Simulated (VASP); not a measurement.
# Si30As (a cell with a defect) (As_Si-V_Si) in VASP: further runs, part 2 of 2

VASP 6.6.1. The steps go on from the part before.

**3. Electric field gradients, PBE, collinear spin**

The input, INCAR:

```
SYSTEM = Si30As
ALGO = Normal
EDIFF = 1E-8
ENCUT = 400
GGA = PE
GGA_COMPAT = .FALSE.
ISIF = 2
ISMEAR = 0
ISPIN = 2
LASPH = .TRUE.
LCHARG = .FALSE.
LEFG = .TRUE.
LORBIT = 11
LREAL = .FALSE.
LWAVE = .FALSE.
MAGMOM = 0.01 0.01 0 0 0.01 0.01 0.01 0.01 0 0 0.01 0.01 0 0.01 0 0.01 0.1 0.01 0 0.01 0.01 0.1 0.1 0.01 0.01 0.01 0.01 0 0 0.01 0
NBANDS = 88
NELM = 200
NUPDOWN = 1.0
PREC = Accurate
SIGMA = 0.01
```

The input, KPOINTS:

```
Automatic mesh
0
Gamma
  1 1 1
  0.25 0.25 0.25
```

The input, POSCAR:

```
Si30As
1.0
   -5.4700139511      5.4700139511      5.4700139511
    5.4700139511     -5.4700139511      5.4700139511
    5.4700139511      5.4700139511     -5.4700139511
Si As
30 1
Direct
    0.0000000000      0.0000000000      0.2500000000
    0.0000000000      0.2500000000      0.0000000000
    0.0000000000      0.5000000000      0.7500000000
    0.0000000000      0.7500000000      0.5000000000
    0.2500000000      0.0000000000      0.0000000000
    0.2500000000      0.2500000000      0.7500000000
    0.2500000000      0.7500000000      0.2500000000
    0.5000000000      0.0000000000      0.7500000000
    0.5000000000      0.2500000000      0.5000000000
    0.5000000000      0.5000000000      0.2500000000
    0.5000000000      0.7500000000      0.0000000000
    0.7500000000      0.0000000000      0.5000000000
    0.7500000000      0.2500000000      0.2500000000
    0.7500000000      0.5000000000      0.0000000000
    0.7500000000      0.7500000000      0.7500000000
    0.0000000000      0.0000000000      0.5000000000
    0.0000000000      0.2500000000      0.2500000000
    0.0000000000      0.5000000000      0.0000000000
    0.0000000000      0.7500000000      0.7500000000
    0.2500000000      0.0000000000      0.2500000000
    0.2500000000      0.2500000000      0.0000000000
    0.2500000000      0.5000000000      0.7500000000
    0.2500000000      0.7500000000      0.5000000000
    0.5000000000      0.0000000000      0.0000000000
    0.5000000000      0.2500000000      0.7500000000
    0.5000000000      0.7500000000      0.2500000000
    0.7500000000      0.0000000000      0.7500000000
    0.7500000000      0.2500000000      0.5000000000
    0.7500000000      0.5000000000      0.2500000000
    0.7500000000      0.7500000000      0.0000000000
    0.5000000000      0.5000000000      0.5000000000
```

Potentials or basis: VASP PAW PBE potentials, release 64 (Si, As).

Run with:

```sh
$ cat potpaw_PBE.64/Si/POTCAR potpaw_PBE.64/As/POTCAR > POTCAR
$ mpirun -np 1 vasp_std > vasp.out
```

OUTCAR:

```text
SYSTEM = Si30As
   EDIFF = 1E-8
   ENCUT = 400
   GGA = PE
   ISIF = 2
   ISMEAR = 0
   ISPIN = 2
   LASPH = .TRUE.
   LORBIT = 11
   LREAL = .FALSE.
   NELM = 200
   NUPDOWN = 1.0
   PREC = Accurate

 ion  position               nearest neighbor table
   1  0.000  0.000  0.250-  16 2.37  17 2.37  20 2.37  30 2.37
   2  0.000  0.250  0.000-  17 2.37  18 2.37  21 2.37  27 2.37
   3  0.000  0.500  0.750-  18 2.37  19 2.37  22 2.37  28 2.37
   4  0.000  0.750  0.500-  16 2.37  19 2.37  23 2.37  29 2.37
   5  0.250  0.000  0.000-  19 2.37  20 2.37  21 2.37  24 2.37
   6  0.250  0.250  0.750-  16 2.37  21 2.37  22 2.37  25 2.37
[... 8 lines left out ...]
  15  0.750  0.750  0.750-  19 2.37  27 2.37  30 2.37  31 2.37
  16  0.000  0.000  0.500-   1 2.37   4 2.37   6 2.37  12 2.37
  17  0.000  0.250  0.250-   1 2.37   2 2.37  13 2.37
  18  0.000  0.500  0.000-   2 2.37   3 2.37   7 2.37  14 2.37
  19  0.000  0.750  0.750-   3 2.37   4 2.37   5 2.37  15 2.37
[... 557 lines left out ...]
 ion       Cq(MHz)       eta       Q (mb)
----------------------------------------------------------------------
   1       0.028       0.165       1.000
   2       0.028       0.165       1.000
   3       0.017       0.652       1.000
   4       0.017       0.652       1.000
   5       0.021       0.325       1.000
   6       0.028       0.165       1.000
[... 23 lines left out ...]
  30       0.022       0.456       1.000
  31      -0.403       0.000       1.000
----------------------------------------------------------------------

 total charge

# of ion       s       p       d       tot
------------------------------------------
    1        0.743   0.932   0.000   1.674
    2        0.743   0.932   0.000   1.674
    3        0.741   0.937   0.000   1.678
    4        0.741   0.937   0.000   1.678
    5        0.743   0.939   0.000   1.682
    6        0.743   0.932   0.000   1.674
[... 23 lines left out ...]
   30        0.744   0.935   0.000   1.679
   31        1.237   1.559   0.040   2.836
--------------------------------------------------
tot         23.631  29.312   0.040  52.983

 magnetization (x)

# of ion       s       p       d       tot
------------------------------------------
    1        0.000   0.004   0.000   0.004
    2        0.000   0.004   0.000   0.004
    3       -0.000   0.000   0.000  -0.000
    4       -0.000   0.000   0.000  -0.000
    5        0.002   0.008   0.000   0.010
    6        0.000   0.004   0.000   0.004
[... 23 lines left out ...]
   30        0.001   0.007   0.000   0.008
   31       -0.001   0.002   0.001   0.002
--------------------------------------------------
tot          0.069   0.318   0.001   0.387
```

Wall time 2.9 min (1 thread of Intel Xeon Platinum 8488C (Sapphire Rapids), shared host); peak memory 0.76 GiB.

Results:

* Free energy: -162.1034 eV
* Pressure: 0.0 GPa
* Largest force: 1.153 eV/Å
* Net moment: 1.00 μB per cell
* Site moments: Si +0.00, -0.00, +0.01, +0.09; As +0.00 μB
* Valence electrons inside the program's atomic spheres: Si 1.67, 1.68, 1.66, 1.63; As 2.84

Forces in eV/Å, atoms in the order of the input:
```
Si   0.128  0.069  0.194
Si   0.128  0.194  0.069
Si  -0.128  0.039  0.128
Si  -0.128  0.128  0.039
Si  -0.082 -0.002 -0.002
Si  -0.069 -0.128  0.194
Si  -0.069  0.194 -0.128
Si  -0.194  0.069 -0.128
Si  -0.430  0.430  0.171
Si  -0.430  0.171  0.430
Si  -0.194 -0.128  0.069
Si   0.002 -0.002  0.082
Si  -0.039  0.128  0.128
Si   0.002  0.082 -0.002
Si  -0.171  0.430  0.430
Si   0.021 -0.021 -0.017
Si   0.212 -0.108 -0.108
Si   0.021 -0.017 -0.021
Si   0.146 -0.001 -0.001
Si   0.146 -0.133  0.092
Si   0.146  0.092 -0.133
Si   0.108 -0.212 -0.108
Si   0.108 -0.108 -0.212
Si   0.017 -0.021 -0.021
Si   0.133 -0.146  0.092
Si   0.133  0.092 -0.146
Si  -0.092 -0.133 -0.146
Si   0.001 -0.001 -0.146
Si   0.001 -0.146 -0.001
Si  -0.092 -0.146 -0.133
As   0.666 -0.666 -0.666
```

Stress tensor (GPa, compression positive):
```
-0.03 -0.48 -0.48
-0.48 -0.03  0.48
-0.48  0.48 -0.03
```

Electric field gradients, principal values (V/Å²):
```csv
atom,least,middle,greatest (by size)
1 Si,-4.765,-6.654,11.419
2 Si,-4.765,-6.654,11.419
3 Si,-1.259,-5.967,7.226
4 Si,-1.259,-5.967,7.226
5 Si,-2.880,-5.650,8.530
6 Si,-4.765,-6.654,11.419
7 Si,-4.765,-6.654,11.419
8 Si,-4.765,-6.654,11.419
9 Si,-11.128,-11.295,22.422
10 Si,-11.128,-11.295,22.422
11 Si,-4.765,-6.654,11.419
12 Si,-2.879,-5.650,8.529
13 Si,-1.258,-5.967,7.225
14 Si,-2.879,-5.650,8.529
15 Si,-11.127,-11.294,22.421
16 Si,-0.584,-4.026,4.609
17 Si,-19.204,-24.705,43.909
18 Si,-0.584,-4.026,4.609
19 Si,0.694,3.957,-4.651
20 Si,-2.430,-6.495,8.925
21 Si,-2.430,-6.495,8.925
22 Si,-19.205,-24.705,43.910
23 Si,-19.205,-24.705,43.910
24 Si,-0.583,-4.025,4.608
25 Si,-2.429,-6.495,8.924
26 Si,-2.429,-6.495,8.924
27 Si,-2.429,-6.495,8.924
28 Si,0.694,3.957,-4.651
29 Si,0.694,3.957,-4.651
30 Si,-2.429,-6.495,8.924
31 As,83.388,83.390,-166.779
```

Caveat: the k points lie up to 0.81 Å⁻¹ apart; without QUAD_EFG the Cq values of the log hold for a quadrupole moment of 1 mb, not for the nuclei; the total moment is fixed, so each spin has its own Fermi level.
